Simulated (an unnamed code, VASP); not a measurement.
# Cross-check of CuF2 (CuF2 monolayer) between VASP and the unnamed code, part 2 of 2

One calculation is typed for both programs; each brings its own data sets. How far apart do they land? The cell is taken from a series of runs on this material, whose earlier steps may have relaxed, scaled, displaced or heated it; both programs get it as it stands.

VASP 6.6.1 and the unnamed code.

So far: Starting point; the unnamed code: single point, r2SCAN, DFT+U.

## Step 3: VASP: single point, r2SCAN, DFT+U

Level of this step: r2SCAN, DFT+U (Cu d 3.9 eV), spin-polarised from an antiferromagnetic start; plane waves and PAW (Cu, F) (VASP).

The same cell, functional, mesh and smearing now go to VASP, with its own data sets.

Lines of VASP's logs that name or quote its potential files are left out.

Input file INCAR:

```
SYSTEM = CuF2
PREC = Accurate
ENCUT = 580
EDIFF = 1E-06
NELM = 200
ISMEAR = -1
SIGMA = 0.03
LREAL = .FALSE.
ALGO = Normal
METAGGA = R2SCAN
LASPH = .TRUE.
NBANDS = 68
ISPIN = 2
MAGMOM = 0.8 0.8 -0.8 -0.8 -0 0.08 0 -0.08 0.06 -0 -0.06 0
LDAU = .TRUE.
LDAUTYPE = 2
LDAUL = 2 -1
LDAUU = 3.9 0
LDAUJ = 0 0
LDAUPRINT = 1
LMAXMIX = 4
LORBIT = 11
LWAVE = .FALSE.
LCHARG = .FALSE.
ISIF = 2
GGA_COMPAT = .FALSE.
LMIXTAU = .TRUE.
```

Input file POSCAR:

```
CuF2
1.0
    3.9567658800      3.7327980000      0.0000000000
    0.0000000000     14.9311920000      0.0000000000
    0.0000000000      0.0000000000     15.0000000000
Cu F
4 8
Direct
    0.0000000000      0.0000000000      0.5000000000
    0.0000000000      0.2500000000      0.5000000000
    0.0000000000      0.5000000000      0.5000000000
    0.0000000000      0.7500000000      0.5000000000
    0.5000000000      0.8750000000      0.5000000000
    0.5000000000      0.1250000000      0.5000000000
    0.5000000000      0.3750000000      0.5000000000
    0.5000000000      0.6250000000      0.5000000000
    0.0000000000      0.1250000000      0.5000000000
    0.0000000000      0.3750000000      0.5000000000
    0.0000000000      0.6250000000      0.5000000000
    0.0000000000      0.8750000000      0.5000000000
```

Input file KPOINTS:

```
Automatic mesh
0
Gamma
8 4 1
0 0 0
```

The projector-augmented-wave data sets are Cu and F (PBE family, release 64).

Launch:

```
$ export OMP_NUM_THREADS=3
$ mpirun -np 1 vasp_std
```

Numbers of over 12 decimals in the logs are rounded to 6 here.

Log:

```text
[banner, memory and clock lines left out]
running    1 mpi-ranks, on    1 nodes
 distrk:  each k-point on    1 cores,    1 groups
 distr:  one band on    1 cores,    1 groups
 Offloading initialized ...    1 GPUs detected
 POSCAR found type information on POSCAR CuF
 POSCAR found :  2 types and      12 ions
|                                                                             |
|               ----> ADVICE to this user running VASP <----                  |
|                                                                             |
|     You enforced a specific xc type in the INCAR file but a different       |
|     [... a line on the potential file left out ...]
|     I HOPE YOU KNOW WHAT YOU ARE DOING!                                     |
|                                                                             |

 LDA part: xc-table for (None), standard interpolation
|                                                                             |
|           W    W    AA    RRRRR   N    N  II  N    N   GGGG   !!!           |
|           W    W   A  A   R    R  NN   N  II  NN   N  G    G  !!!           |
|           W    W  A    A  R    R  N N  N  II  N N  N  G       !!!           |
|           W WW W  AAAAAA  RRRRR   N  N N  II  N  N N  G  GGG   !            |
|           WW  WW  A    A  R   R   N   NN  II  N   NN  G    G                |
|           W    W  A    A  R    R  N    N  II  N    N   GGGG   !!!           |
|                                                                             |
|     Your reciprocal lattice and k-lattice belong to different lattice       |
|     classes:                                                                |
|                                                                             |
|        The reciprocal lattice is simple monoclinic,                         |
|        whereas your k-lattice is base centered orthorhombic.                |
|                                                                             |
|     Results are often still useful ...                                      |
|                                                                             |

 POSCAR, INCAR and KPOINTS ok, starting setup
 FFT: planning ... GRIDC
 FFT: planning ... GRID_SOFT
 FFT: planning ... GRID
 WAVECAR not read
 entering main loop
       N       E                     dE             d eps       ncg     rms          rms(c)
DAV:   1     0.111693446672E+04    0.11169E+04   -0.39506E+04  4896   0.129E+03
DAV:   2     0.146429904881E+03   -0.97050E+03   -0.86458E+03  6100   0.325E+02
DAV:   3    -0.101267028765E+03   -0.24770E+03   -0.24134E+03  6724   0.192E+02
DAV:   4    -0.117698342676E+03   -0.16431E+02   -0.16389E+02  7008   0.698E+01
DAV:   5    -0.117895341911E+03   -0.19700E+00   -0.19687E+00  7112   0.966E+00    0.213E+01
DAV:   6    -0.832699223635E+02    0.34625E+02   -0.79363E+01  7844   0.121E+02    0.863E+00
DAV:   7    -0.835413004583E+02   -0.27138E+00   -0.14172E+01  7708   0.365E+01    0.568E+00
DAV:   8    -0.838437670565E+02   -0.30247E+00   -0.17954E+00  6904   0.235E+01    0.318E+00
DAV:   9    -0.839144142495E+02   -0.70647E-01   -0.38532E-01  7244   0.154E+01    0.138E+00
DAV:  10    -0.839750055574E+02   -0.60591E-01   -0.18829E-01  7032   0.614E+00    0.484E-01
DAV:  11    -0.839860151775E+02   -0.11010E-01   -0.34470E-02  6176   0.159E+00    0.258E-01
DAV:  12    -0.839906004928E+02   -0.45853E-02   -0.57597E-03  6808   0.913E-01    0.134E-01
DAV:  13    -0.839963392554E+02   -0.57388E-02   -0.31195E-03  6784   0.833E-01    0.117E-01
DAV:  14    -0.839993039202E+02   -0.29647E-02   -0.15367E-03  6964   0.477E-01    0.517E-02
[...]
DAV:  19    -0.840061987867E+02   -0.95406E-03   -0.67099E-05  5548   0.430E-02    0.761E-03
DAV:  20    -0.840068412970E+02   -0.64251E-03   -0.58163E-05  6352   0.421E-02    0.511E-03
DAV:  21    -0.840069693505E+02   -0.12805E-03   -0.86928E-06  5840   0.265E-02    0.362E-03
DAV:  22    -0.840070705558E+02   -0.10121E-03   -0.81980E-06  5664   0.234E-02    0.313E-03
DAV:  23    -0.840070878681E+02   -0.17312E-04   -0.21725E-06  4496   0.132E-02    0.201E-03
DAV:  24    -0.840070959564E+02   -0.80883E-05   -0.23618E-06  4280   0.116E-02    0.154E-03
DAV:  25    -0.840070974462E+02   -0.14898E-05   -0.88103E-07  3920   0.826E-03    0.106E-03
DAV:  26    -0.840070979665E+02   -0.52028E-06   -0.48759E-07  3388   0.648E-03
   1 F= -.84007098E+02 E0= -.84007098E+02  d E =-.123158E-10  mag=     0.0000
```

Parts of OUTCAR (step 3):

```text
ion  position               nearest neighbor table
   1  0.000  0.000  0.500-   9 1.87  12 1.87   5 1.98   6 1.98
   2  0.000  0.250  0.500-   9 1.87  10 1.87   6 1.98   7 1.98
   3  0.000  0.500  0.500-  10 1.87  11 1.87   7 1.98   8 1.98
   4  0.000  0.750  0.500-  11 1.87  12 1.87   8 1.98   5 1.98
   5  0.500  0.875  0.500-   4 1.98   1 1.98
   6  0.500  0.125  0.500-   1 1.98   2 1.98
   7  0.500  0.375  0.500-   2 1.98   3 1.98
   8  0.500  0.625  0.500-   3 1.98   4 1.98
   9  0.000  0.125  0.500-   1 1.87   2 1.87
  10  0.000  0.375  0.500-   2 1.87   3 1.87
  11  0.000  0.625  0.500-   3 1.87   4 1.87
  12  0.000  0.875  0.500-   1 1.87   4 1.87

  LATTYP: Found a simple monoclinic cell.
 ALAT       =     5.4396486227
 B/A-ratio  =     2.7575310540
 C/A-ratio  =     2.0000000000
 COS(beta)  =    -0.0582030514

 Subroutine GETGRP returns: Found  4 space group operations
 (whereof  4 operations were pure point group operations)

The static configuration has the point symmetry C_2h.

 Found     18 irreducible k-points:

   k-points           NKPTS =     18   k-points in BZ     NKDIM =     18   number of bands    NBANDS=     68

   dimension x,y,z NGX =    48 NGY =  120 NGZ =  120
   dimension x,y,z NGXF=    96 NGYF=  240 NGZF=  240

   ENCUT  =  580.0 eV  42.63 Ry    6.53 a.u.  10.68 29.32 29.46*2*pi/ulx,y,z

   NELECT =     100.0000    total number of electrons

 k-points in reciprocal lattice and weights: Automatic mesh
   0.00000000  0.00000000  0.00000000       0.031
   0.12500000  0.00000000  0.00000000       0.063
   0.25000000  0.00000000  0.00000000       0.063
   0.37500000  0.00000000  0.00000000       0.063
   0.50000000  0.00000000  0.00000000       0.031
   0.00000000  0.25000000  0.00000000       0.063
   0.12500000  0.25000000  0.00000000       0.063
   0.25000000  0.25000000  0.00000000       0.063
   0.37500000  0.25000000  0.00000000       0.063
[...]
0.37500000  0.50000000  0.00000000       0.063
   0.50000000  0.50000000  0.00000000       0.031

atom =   1  type =  1  l = 2

 onsite density matrix

spin component  1

  0.9863  0.0000 -0.0000  0.0000  0.0000
  0.0000  0.9814  0.0000 -0.0000  0.0000
 -0.0000  0.0000  0.9691  0.0000  0.0019
  0.0000 -0.0000  0.0000  0.9786 -0.0000
  0.0000  0.0000  0.0019 -0.0000  1.0210

spin component  2

  0.9861 -0.0000  0.0000 -0.0000  0.0002
 -0.0000  0.9801 -0.0000  0.0000 -0.0000
  0.0000 -0.0000  0.9605 -0.0000 -0.0309
 -0.0000  0.0000 -0.0000  0.9771  0.0000
  0.0002 -0.0000 -0.0309  0.0000  0.1988

 occupancies and eigenvectors

  o =  0.1975  v =  0.0000  0.0000  0.0000  0.0000  0.0000  0.0003 -0.0000 -0.0405  0.0000 -0.9992      0.0000  0.0000  0.0000  0.0000  0.0000  0.0000  0.0000  0.0000  0.0000  0.0000
  o =  0.9618  v =  0.0000  0.0000  0.0000  0.0000  0.0000  0.0001  0.0000 -0.9992  0.0000  0.0405      0.0000  0.0000  0.0000  0.0000  0.0000  0.0000  0.0000  0.0000  0.0000  0.0000
  o =  0.9690  v = -0.0001  0.0000 -0.9993  0.0000  0.0368  0.0000  0.0000  0.0000  0.0000  0.0000      0.0000  0.0000  0.0000  0.0000  0.0000  0.0000  0.0000  0.0000  0.0000  0.0000
  o =  0.9771  v =  0.0000  0.0000  0.0000  0.0000  0.0000  0.0000 -0.0005 -0.0000  1.0000  0.0000      0.0000  0.0000  0.0000  0.0000  0.0000  0.0000  0.0000  0.0000  0.0000 -0.0000
  o =  0.9786  v =  0.0000  0.0006  0.0000  1.0000  0.0000  0.0000  0.0000  0.0000  0.0000  0.0000      0.0000 -0.0000 -0.0000  0.0000 -0.0000  0.0000  0.0000  0.0000  0.0000  0.0000
  o =  0.9801  v = -0.0000 -0.0000 -0.0000 -0.0000 -0.0000 -0.0000  1.0000  0.0000  0.0005 -0.0000      0.0000  0.0000  0.0000  0.0000  0.0000  0.0000  0.0000  0.0000 -0.0000  0.0000
  o =  0.9814  v = -0.0000 -1.0000 -0.0000  0.0006 -0.0000 -0.0000 -0.0000 -0.0000 -0.0000 -0.0000      0.0000  0.0000  0.0000 -0.0000  0.0000  0.0000  0.0000  0.0000  0.0000  0.0000
  o =  0.9861  v = -0.0000 -0.0000 -0.0000 -0.0000 -0.0000 -1.0000  0.0000 -0.0001  0.0000 -0.0003      0.0000  0.0000  0.0000  0.0000  0.0000  0.0000  0.0000  0.0000 -0.0000  0.0000
  o =  0.9863  v = -1.0000 -0.0000  0.0001 -0.0000  0.0002 -0.0000 -0.0000 -0.0000 -0.0000 -0.0000      0.0000  0.0000 -0.0000 -0.0000 -0.0000  0.0000  0.0000  0.0000  0.0000  0.0000
  o =  1.0211  v = -0.0002  0.0000 -0.0368 -0.0000 -0.9993  0.0000  0.0000  0.0000  0.0000  0.0000      0.0000  0.0000  0.0000  0.0000  0.0000  0.0000  0.0000  0.0000  0.0000  0.0000

atom =   2  type =  1  l = 2

 onsite density matrix

spin component  1

[...]
o =  0.9861  v =  1.0000 -0.0000  0.0001 -0.0000  0.0003  0.0000  0.0000  0.0000  0.0000  0.0000      0.0000  0.0000  0.0000  0.0000  0.0000  0.0000  0.0000  0.0000  0.0000  0.0000
  o =  0.9863  v = -0.0000 -0.0000 -0.0000 -0.0000 -0.0000 -1.0000  0.0000  0.0001  0.0000  0.0002      0.0000  0.0000  0.0000  0.0000  0.0000  0.0000 -0.0000 -0.0000  0.0000 -0.0000
  o =  1.0211  v =  0.0000  0.0000  0.0000  0.0000  0.0000 -0.0002 -0.0000 -0.0368  0.0000 -0.9993      0.0000  0.0000  0.0000  0.0000  0.0000  0.0000  0.0000  0.0000  0.0000  0.0000

 average (electrostatic) potential at core
       1 -82.0050       2 -82.0050       3 -82.0050       4 -82.0050       5 -87.0879
       6 -87.0051       7 -87.0879       8 -87.0051       9 -87.7198      10 -87.7962
      11 -87.7198      12 -87.7962

 E-fermi :  -6.1470

 spin component 1
 k-point     1 :       0.0000    0.0000    0.0000
  band No.  band energies     occupation
    ...
     46      -7.3442      1.00000
     47      -7.3152      1.00000
     48      -7.1738      1.00000
     49      -6.9307      1.00000
     50      -6.8280      1.00000
     51      -3.5948      0.00000
     52      -2.4333      0.00000
     53      -1.1118      0.00000
     54       0.6494      0.00000
     55       0.6551      0.00000
    ...

 k-point     2 :       0.1250    0.0000    0.0000
  band No.  band energies     occupation
    ...
     46      -7.3245      1.00000
     47      -7.2169      1.00000
     48      -7.2105      1.00000
     49      -7.0160      1.00000
     50      -6.9472      1.00000
     51      -3.5872      0.00000
     52      -2.5389      0.00000
     53      -0.8708      0.00000
     54       0.1441      0.00000
     55       1.0366      0.00000
    ...

 k-point     3 :       0.2500    0.0000    0.0000
  band No.  band energies     occupation
    ...
     46      -7.2685      1.00000
     47      -7.2262      1.00000
     48      -7.2186      1.00000
     49      -7.1889      1.00000
     50      -7.0949      1.00000
     51      -3.5825      0.00000
     52      -2.7808      0.00000
     53      -0.2055      0.00000
     54      -0.0265      0.00000
     55       1.3728      0.00000
    ...

 k-point     4 :       0.3750    0.0000    0.0000
  band No.  band energies     occupation
    ...
     46      -7.3904      1.00000
     47      -7.3637      1.00000
     48      -7.2153      1.00000
     49      -7.1942      1.00000
     50      -7.1179      1.00000
     51      -3.5158      0.00000
     52      -3.0516      0.00000
     53       0.1394      0.00000
     54       0.6924      0.00000
     55       1.4232      0.00000
    ...

 k-point     5 :       0.5000    0.0000    0.0000
  band No.  band energies     occupation
    ...
     46      -7.3919      1.00000
     47      -7.2495      1.00000
     48      -7.2293      1.00000
     49      -7.1993      1.00000
     50      -7.1533      1.00000
     51      -3.3376      0.00000
     52      -3.2947      0.00000
     53       0.6463      0.00000
     54       0.6509      0.00000
     55       1.2844      0.00000
    ...

 k-point     6 :       0.0000    0.2500    0.0000
  band No.  band energies     occupation
    ...
     46      -7.3347      1.00000
     47      -7.2513      1.00000
     48      -7.1876      1.00000
     49      -6.9647      1.00000
     50      -6.8692      1.00000
     51      -3.5770      0.00000
     52      -2.4481      0.00000
     53      -0.9779      0.00000
     54      -0.0390      0.00000
     55       0.9824      0.00000
    ...

  Total      -18.1893857     -4.5481952     -0.3602710      0.0126737      0.0000000      0.0000000
  in kB      -32.8853540     -8.2228731     -0.6513491      0.0229134      0.0000000      0.0000000
  external PRESSURE =     -13.9198587 kB  Pullay stress =       0.0000000 kB

  energy-cutoff  :      580.00
  volume of cell :      886.19
      direct lattice vectors                 reciprocal lattice vectors
     3.956765880  3.732798000  0.000000000     0.252731658  0.000000000  0.000000000
     0.000000000 14.931192000  0.000000000    -0.063182914  0.066973889  0.000000000
     0.000000000  0.000000000 15.000000000     0.000000000  0.000000000  0.066666667

 POSITION                                       TOTAL-FORCE (eV/Angst)
 -----------------------------------------------------------------------------------
      0.00000      0.00000      7.50000         0.033754     -0.046927      0.000000
      0.00000      3.73280      7.50000        -0.033754      0.046927      0.000000
      0.00000      7.46560      7.50000         0.033754     -0.046927      0.000000
      0.00000     11.19839      7.50000        -0.033754      0.046927      0.000000
      1.97838     14.93119      7.50000         0.000000      0.000000     -0.000000
      1.97838      3.73280      7.50000         0.000000      0.000000     -0.000000
      1.97838      7.46560      7.50000         0.000000      0.000000     -0.000000
      1.97838     11.19839      7.50000         0.000000      0.000000     -0.000000
      0.00000      1.86640      7.50000        -0.000000      0.000000     -0.000000
      0.00000      5.59920      7.50000         0.000000      0.000000     -0.000000
      0.00000      9.33199      7.50000        -0.000000      0.000000     -0.000000
      0.00000     13.06479      7.50000         0.000000      0.000000     -0.000000
 -----------------------------------------------------------------------------------
    total drift:                                0.000000      0.000000     -0.000000

  FREE ENERGIE OF THE ION-ELECTRON SYSTEM (eV)
  ---------------------------------------------------
  free  energy   TOTEN  =       -84.0070979665 eV

  energy  without entropy=      -84.0070979665  energy(sigma->0) =      -84.00709797

 total charge
# of ion       s       p       d       tot
------------------------------------------
    1        0.290   0.312   9.022   9.623
    2        0.290   0.312   9.022   9.623
    3        0.290   0.312   9.022   9.623
    4        0.290   0.312   9.022   9.623
    5        1.730   4.366   0.000   6.096
    6        1.729   4.371   0.000   6.100
    7        1.730   4.366   0.000   6.096
    8        1.729   4.371   0.000   6.100
    9        1.729   4.405   0.000   6.134
   10        1.730   4.401   0.000   6.130
   11        1.729   4.405   0.000   6.134
   12        1.730   4.401   0.000   6.130
--------------------------------------------------
tot         14.992  36.334  36.086  87.412

 magnetization (x)
# of ion       s       p       d       tot
------------------------------------------
    1       -0.001   0.001   0.834   0.834
    2       -0.001   0.001   0.834   0.834
    3        0.001  -0.001  -0.834  -0.834
    4        0.001  -0.001  -0.834  -0.834
    5        0.000   0.000   0.000   0.000
    6        0.005   0.067   0.000   0.072
    7        0.000   0.000   0.000   0.000
    8       -0.005  -0.067   0.000  -0.072
    9        0.005   0.054   0.000   0.059
   10        0.000   0.000   0.000   0.000
   11       -0.005  -0.054   0.000  -0.059
   12        0.000   0.000   0.000   0.000
--------------------------------------------------
tot          0.000   0.000   0.000   0.000

[... 1 further part left out ...]
```

The magnetic state follows from one typed start and may not be the lowest.

## Step 4: Differences

Known differences besides the potentials themselves: VASP starts from the moments at which the unnamed code ended; U acts on the PAW sphere in VASP and on atomic orbitals in the unnamed code, so only states and trends compare; VASP keeps PBE cores, the unnamed code makes them for the functional; the data sets hold 132 valence electrons in the unnamed code (on its default PAW (the set named soft_2) files) and 100 in VASP; the cutoff is 500 eV in the unnamed code and 580 eV in VASP; site moments are counted in spheres of each program's own size. Total energies have different zeros and are not compared.

The two programs side by side:

```
              quantity  unnamed  VASP  difference
gap on the k mesh (eV)   2.903  3.224      -0.322
    moment on Cu1 (μB)    0.80   0.83       -0.03
    moment on Cu2 (μB)    0.80   0.83       -0.03
    moment on Cu3 (μB)   -0.80  -0.83       +0.03
    moment on Cu4 (μB)   -0.80  -0.83       +0.03
     moment on F6 (μB)    0.08   0.07       +0.01
     moment on F8 (μB)   -0.08  -0.07       -0.01
    moment on F11 (μB)   -0.07  -0.06       -0.01
     moment on F9 (μB)    0.07   0.06       +0.01
```

A gap on the mesh is an upper bound, since the band edges may lie between its points. Where the cell holds vacuum, a pressure given here is an average over it and none of the material.

## Step 5: What came out

| Property | Result |
| --- | --- |
| difference in gap on the k mesh (single point, r2SCAN, DFT+U) | -0.32 eV |

What this shows: The difference in gap on the k mesh is -0.32 eV (single point, r2SCAN, DFT+U). The data sets hold unlike numbers of valence electrons (132 in the unnamed code and 100 in VASP), so part of the differences may come from the potentials. What causes the difference of the single point, r2SCAN, DFT+U pair stays open here. How closely two codes agree says nothing of how well the functional describes the real material.

[Lines on the potential files, build, host, timing and source positions are cut from VASP's logs without a mark.]

[Logs are printed without paths, hosts, clocks, repeated set-up lines and the standing remarks that a program may print on its own settings, such as how far it seeks lower states.]

[Hosts, paths, dates, database ids (printed as entryN), source tags and the programs' standing remarks are cut or masked in the printed files.]

[VASP runs that did not converge can be left out without a line of their own.]
